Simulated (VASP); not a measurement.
# SmCu (Pm-3m) in VASP: notebook, part 18 of 19

VASP 6.6.1. The steps go on from the part before.

## (218) Equation of state, PBE, collinear spin, ferromagnetic start, 21.18 Å³/atom

File INCAR:

```
ADDGRID  = F            
ALGO     = Normal         # electronic algorithm
EDIFF    = 1E-6           # SCF threshold, eV
ENCUT    = 520            # plane-wave cutoff, eV
GGA      = PE             # functional
ISIF     = 2              # what is computed and relaxed
ISMEAR   = 1              # smearing method
ISPIN    = 2              # spin polarisation
LASPH    = T              # aspherical terms in the spheres
LCHARG   = F              # write CHGCAR
LMAXMIX  = 6              # l up to which the mixer works
LORBIT   = 11             # projections on sites
LREAL    = Auto         
LWAVE    = F              # write WAVECAR
MAGMOM   = 5 0.6          # initial moments
NELM     = 100            # most SCF steps
PREC     = Accurate       # precision mode
SIGMA    = 0.15           # smearing width, eV
```

File KPOINTS:

```
k-points
0
Gamma
  16 16 16
```

File POSCAR:

```
SmCu
1.0
    3.4860015387      0.0000000000      0.0000000000
    0.0000000000      3.4860015387      0.0000000000
    0.0000000000      0.0000000000      3.4860015387
Sm Cu
1 1
Direct
    0.5000000000      0.5000000000      0.5000000000
    0.0000000000      0.0000000000      0.0000000000
```

On the command line:

```
$ cat potpaw_PBE.64/Sm_3/POTCAR potpaw_PBE.64/Cu_pv/POTCAR > POTCAR
$ mpirun -np 1 vasp_std > vasp.out
```

It took 3.9 min on 1 thread of Intel Xeon 6975P-C (Granite Rapids), shared host; peak memory 0.3 GiB.

The run converged, but some of its settings lie outside the range that counts as converged, so its numbers aren't taken as properties of the crystal.

Results:

- Free energy: -8.7385 eV
- Pressure: 3.4 GPa
- Band gap on the k mesh: none (metal or under the smearing width)
- Net moment: 0.00 μB per cell
- Valence electrons inside the program's atomic spheres: Sm 9.10; Cu 15.35

Caveat: the magnetic or orbital state may not be the lowest; spin-orbit coupling is left out, which moves the levels of the heavy elements; the 4f electrons are frozen in the core as for a trivalent ion, so they carry no moment and show no levels.

## (219) Equation of state, PBE, collinear spin, ferromagnetic start, 22.49 Å³/atom

INCAR is that of step 218.

KPOINTS is that of step 218.

File POSCAR:

```
SmCu
1.0
    3.5564447913      0.0000000000      0.0000000000
    0.0000000000      3.5564447913      0.0000000000
    0.0000000000      0.0000000000      3.5564447913
Sm Cu
1 1
Direct
    0.5000000000      0.5000000000      0.5000000000
    0.0000000000      0.0000000000      0.0000000000
```

Potentials or basis: VASP PAW PBE potentials, release 64 (Sm_3, Cu_pv), 4f in core.

On the command line:

```
$ cat potpaw_PBE.64/Sm_3/POTCAR potpaw_PBE.64/Cu_pv/POTCAR > POTCAR
$ mpirun -np 1 vasp_std > vasp.out
```

It took 4.1 min on 1 thread of Intel Xeon 6975P-C (Granite Rapids), shared host; peak memory 0.31 GiB.

These settings aren't checked as converged: the numbers below hold their error.

What came out:

```yaml
Free_energy: -8.7656 eV
Pressure: -0.8 GPa
Band_gap_on_the_k_mesh: none (metal or under the smearing width)
Net_moment: 0.00 μB per cell
Valence_electrons_inside_the_program's_atomic_spheres: Sm 9.02; Cu 15.33
```

Caveat: the magnetic or orbital state may not be the lowest; spin-orbit coupling is left out, which moves the levels of the heavy elements; the 4f electrons are frozen in the core as for a trivalent ion, so they carry no moment and show no levels.

## (220) Equation of state, PBE, collinear spin, ferromagnetic start, 21.18 Å³/atom

Changes to INCAR since step 219:

```diff
@@ -2,3 +2,3 @@
 ALGO     = Normal         # electronic algorithm
-EDIFF    = 1E-6           # SCF threshold, eV
+EDIFF    = 1E-4           # SCF threshold, eV
 ENCUT    = 520            # plane-wave cutoff, eV
@@ -12,3 +12,3 @@
 LORBIT   = 11             # projections on sites
-LREAL    = Auto         
+LREAL    = F              # projectors in reciprocal space
 LWAVE    = F              # write WAVECAR
```

KPOINTS is that of step 219.

File POSCAR:

```
SmCu
1.0
    3.4860015387      0.0000000000      0.0000000000
    0.0000000000      3.4860015387      0.0000000000
    0.0000000000      0.0000000000      3.4860015387
Sm Cu
1 1
Direct
    0.5000000000      0.5000000000      0.5000000000
    0.0000000000      0.0000000000      0.0000000000
```

On the command line:

```
$ cat potpaw_PBE.64/Sm_3/POTCAR potpaw_PBE.64/Cu_pv/POTCAR > POTCAR
$ mpirun -np 1 vasp_std > vasp.out
```

Run time: 1.8 min. Hardware: 1 thread of Intel Xeon 6975P-C (Granite Rapids), shared host; peak memory 0.35 GiB.

The run converged, but some of its settings lie outside the range that counts as converged, so its numbers aren't taken as properties of the crystal.

What came out:

```yaml
Free_energy: -8.7380 eV
Pressure: 5.0 GPa
Band_gap_on_the_k_mesh: none (metal or under the smearing width)
Net_moment: 0.00 μB per cell
Valence_electrons_inside_the_program's_atomic_spheres: Sm 9.10; Cu 15.35
```

Caveat: the magnetic or orbital state may not be the lowest; spin-orbit coupling is left out, which moves the levels of the heavy elements; the 4f electrons are frozen in the core as for a trivalent ion, so they carry no moment and show no levels.

## (221) Equation of state, PBE, collinear spin, ferromagnetic start, 22.49 Å³/atom

INCAR is that of step 220.

KPOINTS is that of step 220.

File POSCAR:

```
SmCu
1.0
    3.5564447913      0.0000000000      0.0000000000
    0.0000000000      3.5564447913      0.0000000000
    0.0000000000      0.0000000000      3.5564447913
Sm Cu
1 1
Direct
    0.5000000000      0.5000000000      0.5000000000
    0.0000000000      0.0000000000      0.0000000000
```

On the command line:

```
$ cat potpaw_PBE.64/Sm_3/POTCAR potpaw_PBE.64/Cu_pv/POTCAR > POTCAR
$ mpirun -np 1 vasp_std > vasp.out
```

Run time: 1.7 min. Hardware: 1 thread of Intel Xeon 6975P-C (Granite Rapids), shared host; peak memory 0.36 GiB.

The run converged, but some of its settings lie outside the range that counts as converged, so its numbers aren't taken as properties of the crystal.

Results:

```
Free energy                                           : -8.7652 eV
Pressure                                              : 0.5 GPa
Band gap on the k mesh                                : none (metal or under the smearing width)
Net moment                                            : 0.00 μB per cell
Valence electrons inside the program's atomic spheres : Sm 9.02; Cu 15.33
```

Caveat: the magnetic or orbital state may not be the lowest; spin-orbit coupling is left out, which moves the levels of the heavy elements; the 4f electrons are frozen in the core as for a trivalent ion, so they carry no moment and show no levels.

## (222) Equation of state, PBE, collinear spin, ferromagnetic start, 21.18 Å³/atom

Changes to INCAR since step 221:

```diff
@@ -2,3 +2,3 @@
 ALGO     = Normal         # electronic algorithm
-EDIFF    = 1E-4           # SCF threshold, eV
+EDIFF    = 1E-6           # SCF threshold, eV
 ENCUT    = 520            # plane-wave cutoff, eV
@@ -17,2 +17,2 @@
 PREC     = Accurate       # precision mode
-SIGMA    = 0.15           # smearing width, eV
+SIGMA    = 0.1            # smearing width, eV
```

KPOINTS is that of step 221.

File POSCAR:

```
SmCu
1.0
    3.4860015387      0.0000000000      0.0000000000
    0.0000000000      3.4860015387      0.0000000000
    0.0000000000      0.0000000000      3.4860015387
Sm Cu
1 1
Direct
    0.5000000000      0.5000000000      0.5000000000
    0.0000000000      0.0000000000      0.0000000000
```

Potentials or basis: VASP PAW PBE potentials, release 64 (Sm_3, Cu_pv), 4f in core.

On the command line:

```
$ cat potpaw_PBE.64/Sm_3/POTCAR potpaw_PBE.64/Cu_pv/POTCAR > POTCAR
$ mpirun -np 1 vasp_std > vasp.out
```

It took 2.2 min on 1 thread of Intel Xeon 6975P-C (Granite Rapids), shared host; peak memory 0.35 GiB.

The run converged, but some of its settings lie outside the range that counts as converged, so its numbers aren't taken as properties of the crystal.

What came out:

* Free energy: -8.7387 eV
* Pressure: 3.4 GPa
* Band gap on the k mesh: none (metal or under the smearing width)
* Net moment: 0.00 μB per cell
* Valence electrons inside the program's atomic spheres: Sm 9.10; Cu 15.35

Caveat: the magnetic or orbital state may not be the lowest; spin-orbit coupling is left out, which moves the levels of the heavy elements; the 4f electrons are frozen in the core as for a trivalent ion, so they carry no moment and show no levels.

## (223) Equation of state, PBE, collinear spin, ferromagnetic start, 22.49 Å³/atom

INCAR is that of step 222.

KPOINTS is that of step 222.

File POSCAR:

```
SmCu
1.0
    3.5564447913      0.0000000000      0.0000000000
    0.0000000000      3.5564447913      0.0000000000
    0.0000000000      0.0000000000      3.5564447913
Sm Cu
1 1
Direct
    0.5000000000      0.5000000000      0.5000000000
    0.0000000000      0.0000000000      0.0000000000
```

On the command line:

```
$ cat potpaw_PBE.64/Sm_3/POTCAR potpaw_PBE.64/Cu_pv/POTCAR > POTCAR
$ mpirun -np 1 vasp_std > vasp.out
```

It took 2.1 min on 1 thread of Intel Xeon 6975P-C (Granite Rapids), shared host; peak memory 0.36 GiB.

The run converged, but some of its settings lie outside the range that counts as converged, so its numbers aren't taken as properties of the crystal.

What came out:

| Property | Result |
| --- | --- |
| Free energy | -8.7656 eV |
| Pressure | -0.9 GPa |
| Band gap on the k mesh | none (metal or under the smearing width) |
| Net moment | 0.00 μB per cell |
| Valence electrons inside the program's atomic spheres | Sm 9.02; Cu 15.33 |

Caveat: the magnetic or orbital state may not be the lowest; spin-orbit coupling is left out, which moves the levels of the heavy elements; the 4f electrons are frozen in the core as for a trivalent ion, so they carry no moment and show no levels.

## (224) Equation of state, PBE, collinear spin, ferromagnetic start, 21.18 Å³/atom

Changes to INCAR since step 223:

```diff
@@ -3,3 +3,3 @@
 EDIFF    = 1E-6           # SCF threshold, eV
-ENCUT    = 520            # plane-wave cutoff, eV
+ENCUT    = 460            # plane-wave cutoff, eV
 GGA      = PE             # functional
@@ -17,2 +17,2 @@
 PREC     = Accurate       # precision mode
-SIGMA    = 0.1            # smearing width, eV
+SIGMA    = 0.15           # smearing width, eV
```

File KPOINTS:

```
k-points
0
Gamma
  18 18 18
```

File POSCAR:

```
SmCu
1.0
    3.4860015387      0.0000000000      0.0000000000
    0.0000000000      3.4860015387      0.0000000000
    0.0000000000      0.0000000000      3.4860015387
Sm Cu
1 1
Direct
    0.5000000000      0.5000000000      0.5000000000
    0.0000000000      0.0000000000      0.0000000000
```

On the command line:

```
$ cat potpaw_PBE.64/Sm_3/POTCAR potpaw_PBE.64/Cu_pv/POTCAR > POTCAR
$ mpirun -np 1 vasp_std > vasp.out
```

Wall time 79 s (1 thread of Intel Xeon 6975P-C (Granite Rapids), shared host); peak memory 0.34 GiB.

The run converged, but some of its settings lie outside the range that counts as converged, so its numbers aren't taken as properties of the crystal.

What came out:

```yaml
Free_energy: -8.7439 eV
Pressure: 3.8 GPa
Band_gap_on_the_k_mesh: none (metal or under the smearing width)
Net_moment: 0.00 μB per cell
Valence_electrons_inside_the_program's_atomic_spheres: Sm 9.10; Cu 15.34
```

Caveat: the cutoff is under 1.25 times the usual one of these potentials, so pressure, stress and relaxed cells hold a basis-set (Pulay) error; the magnetic or orbital state may not be the lowest; spin-orbit coupling is left out, which moves the levels of the heavy elements; the 4f electrons are frozen in the core as for a trivalent ion, so they carry no moment and show no levels.

## (225) Equation of state, PBE, collinear spin, ferromagnetic start, 22.49 Å³/atom

INCAR is that of step 224.

KPOINTS is that of step 224.

File POSCAR:

```
SmCu
1.0
    3.5564447913      0.0000000000      0.0000000000
    0.0000000000      3.5564447913      0.0000000000
    0.0000000000      0.0000000000      3.5564447913
Sm Cu
1 1
Direct
    0.5000000000      0.5000000000      0.5000000000
    0.0000000000      0.0000000000      0.0000000000
```

Potentials or basis: VASP PAW PBE potentials, release 64 (Sm_3, Cu_pv), 4f in core.

On the command line:

```
$ cat potpaw_PBE.64/Sm_3/POTCAR potpaw_PBE.64/Cu_pv/POTCAR > POTCAR
$ mpirun -np 1 vasp_std > vasp.out
```

Wall time 2.7 min (1 thread of Intel Xeon 6975P-C (Granite Rapids), shared host); peak memory 0.38 GiB.

The run converged, but some of its settings lie outside the range that counts as converged, so its numbers aren't taken as properties of the crystal.

Results:

```
Free energy                                           : -8.7712 eV
Pressure                                              : -0.4 GPa
Band gap on the k mesh                                : none (metal or under the smearing width)
Net moment                                            : 0.00 μB per cell
Valence electrons inside the program's atomic spheres : Sm 9.02; Cu 15.32
```

Caveat: the cutoff is under 1.25 times the usual one of these potentials, so pressure, stress and relaxed cells hold a basis-set (Pulay) error; the magnetic or orbital state may not be the lowest; spin-orbit coupling is left out, which moves the levels of the heavy elements; the 4f electrons are frozen in the core as for a trivalent ion, so they carry no moment and show no levels.

## (226) Equation of state, PBE, collinear spin, ferromagnetic start, 21.18 Å³/atom

Changes to INCAR since step 225:

```diff
@@ -3,3 +3,3 @@
 EDIFF    = 1E-6           # SCF threshold, eV
-ENCUT    = 460            # plane-wave cutoff, eV
+ENCUT    = 650            # plane-wave cutoff, eV
 GGA      = PE             # functional
```

File KPOINTS:

```
k-points
0
Gamma
  16 16 16
```

File POSCAR:

```
SmCu
1.0
    3.4860015387      0.0000000000      0.0000000000
    0.0000000000      3.4860015387      0.0000000000
    0.0000000000      0.0000000000      3.4860015387
Sm Cu
1 1
Direct
    0.5000000000      0.5000000000      0.5000000000
    0.0000000000      0.0000000000      0.0000000000
```

On the command line:

```
$ cat potpaw_PBE.64/Sm_3/POTCAR potpaw_PBE.64/Cu_pv/POTCAR > POTCAR
$ mpirun -np 1 vasp_std > vasp.out
```

Wall time 3.4 min (1 thread of Intel Xeon 6975P-C (Granite Rapids), shared host); peak memory 0.44 GiB.

These settings aren't checked as converged: the numbers below hold their error.

Results:

```
Free energy                                           : -8.7370 eV
Pressure                                              : 3.9 GPa
Band gap on the k mesh                                : none (metal or under the smearing width)
Net moment                                            : 0.00 μB per cell
Valence electrons inside the program's atomic spheres : Sm 9.10; Cu 15.35
```

Caveat: the magnetic or orbital state may not be the lowest; spin-orbit coupling is left out, which moves the levels of the heavy elements; the 4f electrons are frozen in the core as for a trivalent ion, so they carry no moment and show no levels.

## (227) Equation of state, PBE, collinear spin, ferromagnetic start, 22.49 Å³/atom

INCAR is that of step 226.

KPOINTS is that of step 226.

File POSCAR:

```
SmCu
1.0
    3.5564447913      0.0000000000      0.0000000000
    0.0000000000      3.5564447913      0.0000000000
    0.0000000000      0.0000000000      3.5564447913
Sm Cu
1 1
Direct
    0.5000000000      0.5000000000      0.5000000000
    0.0000000000      0.0000000000      0.0000000000
```

On the command line:

```
$ cat potpaw_PBE.64/Sm_3/POTCAR potpaw_PBE.64/Cu_pv/POTCAR > POTCAR
$ mpirun -np 1 vasp_std > vasp.out
```

It took 3.3 min on 1 thread of Intel Xeon 6975P-C (Granite Rapids), shared host; peak memory 0.45 GiB.

These settings aren't checked as converged: the numbers below hold their error.

Results:

```yaml
Free_energy: -8.7641 eV
Pressure: -0.4 GPa
Band_gap_on_the_k_mesh: none (metal or under the smearing width)
Net_moment: 0.00 μB per cell
Valence_electrons_inside_the_program's_atomic_spheres: Sm 9.02; Cu 15.33
```

Caveat: the magnetic or orbital state may not be the lowest; spin-orbit coupling is left out, which moves the levels of the heavy elements; the 4f electrons are frozen in the core as for a trivalent ion, so they carry no moment and show no levels.

## (228) Equation of state, PBE, collinear spin, ferromagnetic start, 21.18 Å³/atom

Changes to INCAR since step 227:

```diff
@@ -17,2 +17,2 @@
 PREC     = Accurate       # precision mode
-SIGMA    = 0.15           # smearing width, eV
+SIGMA    = 0.1            # smearing width, eV
```

KPOINTS is that of step 227.

File POSCAR:

```
SmCu
1.0
    3.4860015387      0.0000000000      0.0000000000
    0.0000000000      3.4860015387      0.0000000000
    0.0000000000      0.0000000000      3.4860015387
Sm Cu
1 1
Direct
    0.5000000000      0.5000000000      0.5000000000
    0.0000000000      0.0000000000      0.0000000000
```

Potentials or basis: VASP PAW PBE potentials, release 64 (Sm_3, Cu_pv), 4f in core.

On the command line:

```
$ cat potpaw_PBE.64/Sm_3/POTCAR potpaw_PBE.64/Cu_pv/POTCAR > POTCAR
$ mpirun -np 1 vasp_std > vasp.out
```

Run time: 3.1 min. Hardware: 1 thread of Intel Xeon 6975P-C (Granite Rapids), shared host; peak memory 0.43 GiB.

The run converged, but some of its settings lie outside the range that counts as converged, so its numbers aren't taken as properties of the crystal.

What came out:

| Quantity | Value |
| --- | --- |
| Free energy | -8.7376 eV |
| Pressure | 3.9 GPa |
| Band gap on the k mesh | none (metal or under the smearing width) |
| Net moment | 0.00 μB per cell |
| Valence electrons inside the program's atomic spheres | Sm 9.10; Cu 15.35 |

Caveat: the magnetic or orbital state may not be the lowest; spin-orbit coupling is left out, which moves the levels of the heavy elements; the 4f electrons are frozen in the core as for a trivalent ion, so they carry no moment and show no levels.

## (229) Equation of state, PBE, collinear spin, ferromagnetic start, 22.49 Å³/atom

INCAR is that of step 228.

KPOINTS is that of step 228.

File POSCAR:

```
SmCu
1.0
    3.5564447913      0.0000000000      0.0000000000
    0.0000000000      3.5564447913      0.0000000000
    0.0000000000      0.0000000000      3.5564447913
Sm Cu
1 1
Direct
    0.5000000000      0.5000000000      0.5000000000
    0.0000000000      0.0000000000      0.0000000000
```

On the command line:

```
$ cat potpaw_PBE.64/Sm_3/POTCAR potpaw_PBE.64/Cu_pv/POTCAR > POTCAR
$ mpirun -np 1 vasp_std > vasp.out
```

Run time: 3.6 min. Hardware: 1 thread of Intel Xeon 6975P-C (Granite Rapids), shared host; peak memory 0.45 GiB.

These settings aren't checked as converged: the numbers below hold their error.

What came out:

- Free energy: -8.7645 eV
- Pressure: -0.4 GPa
- Band gap on the k mesh: none (metal or under the smearing width)
- Net moment: 0.00 μB per cell
- Valence electrons inside the program's atomic spheres: Sm 9.02; Cu 15.33

Caveat: the magnetic or orbital state may not be the lowest; spin-orbit coupling is left out, which moves the levels of the heavy elements; the 4f electrons are frozen in the core as for a trivalent ion, so they carry no moment and show no levels.

## (230) Equation of state, PBE, collinear spin, ferromagnetic start, 21.18 Å³/atom

Changes to INCAR since step 229:

```diff
@@ -3,3 +3,3 @@
 EDIFF    = 1E-6           # SCF threshold, eV
-ENCUT    = 650            # plane-wave cutoff, eV
+ENCUT    = 520            # plane-wave cutoff, eV
 GGA      = PE             # functional
@@ -17,2 +17,2 @@
 PREC     = Accurate       # precision mode
-SIGMA    = 0.1            # smearing width, eV
+SIGMA    = 0.15           # smearing width, eV
```

File KPOINTS:

```
k-points
0
Gamma
  18 18 18
```

File POSCAR:

```
SmCu
1.0
    3.4860015387      0.0000000000      0.0000000000
    0.0000000000      3.4860015387      0.0000000000
    0.0000000000      0.0000000000      3.4860015387
Sm Cu
1 1
Direct
    0.5000000000      0.5000000000      0.5000000000
    0.0000000000      0.0000000000      0.0000000000
```

On the command line:

```
$ cat potpaw_PBE.64/Sm_3/POTCAR potpaw_PBE.64/Cu_pv/POTCAR > POTCAR
$ mpirun -np 1 vasp_std > vasp.out
```

Run time: 3.2 min. Hardware: 1 thread of Intel Xeon 6975P-C (Granite Rapids), shared host; peak memory 0.41 GiB.

The run converged, but some of its settings lie outside the range that counts as converged, so its numbers aren't taken as properties of the crystal.

Results:

```yaml
Free_energy: -8.7361 eV
Pressure: 3.4 GPa
Band_gap_on_the_k_mesh: none (metal or under the smearing width)
Net_moment: 0.00 μB per cell
Valence_electrons_inside_the_program's_atomic_spheres: Sm 9.10; Cu 15.35
```

Caveat: the magnetic or orbital state may not be the lowest; spin-orbit coupling is left out, which moves the levels of the heavy elements; the 4f electrons are frozen in the core as for a trivalent ion, so they carry no moment and show no levels.

(Continued in part 19 of 19.)
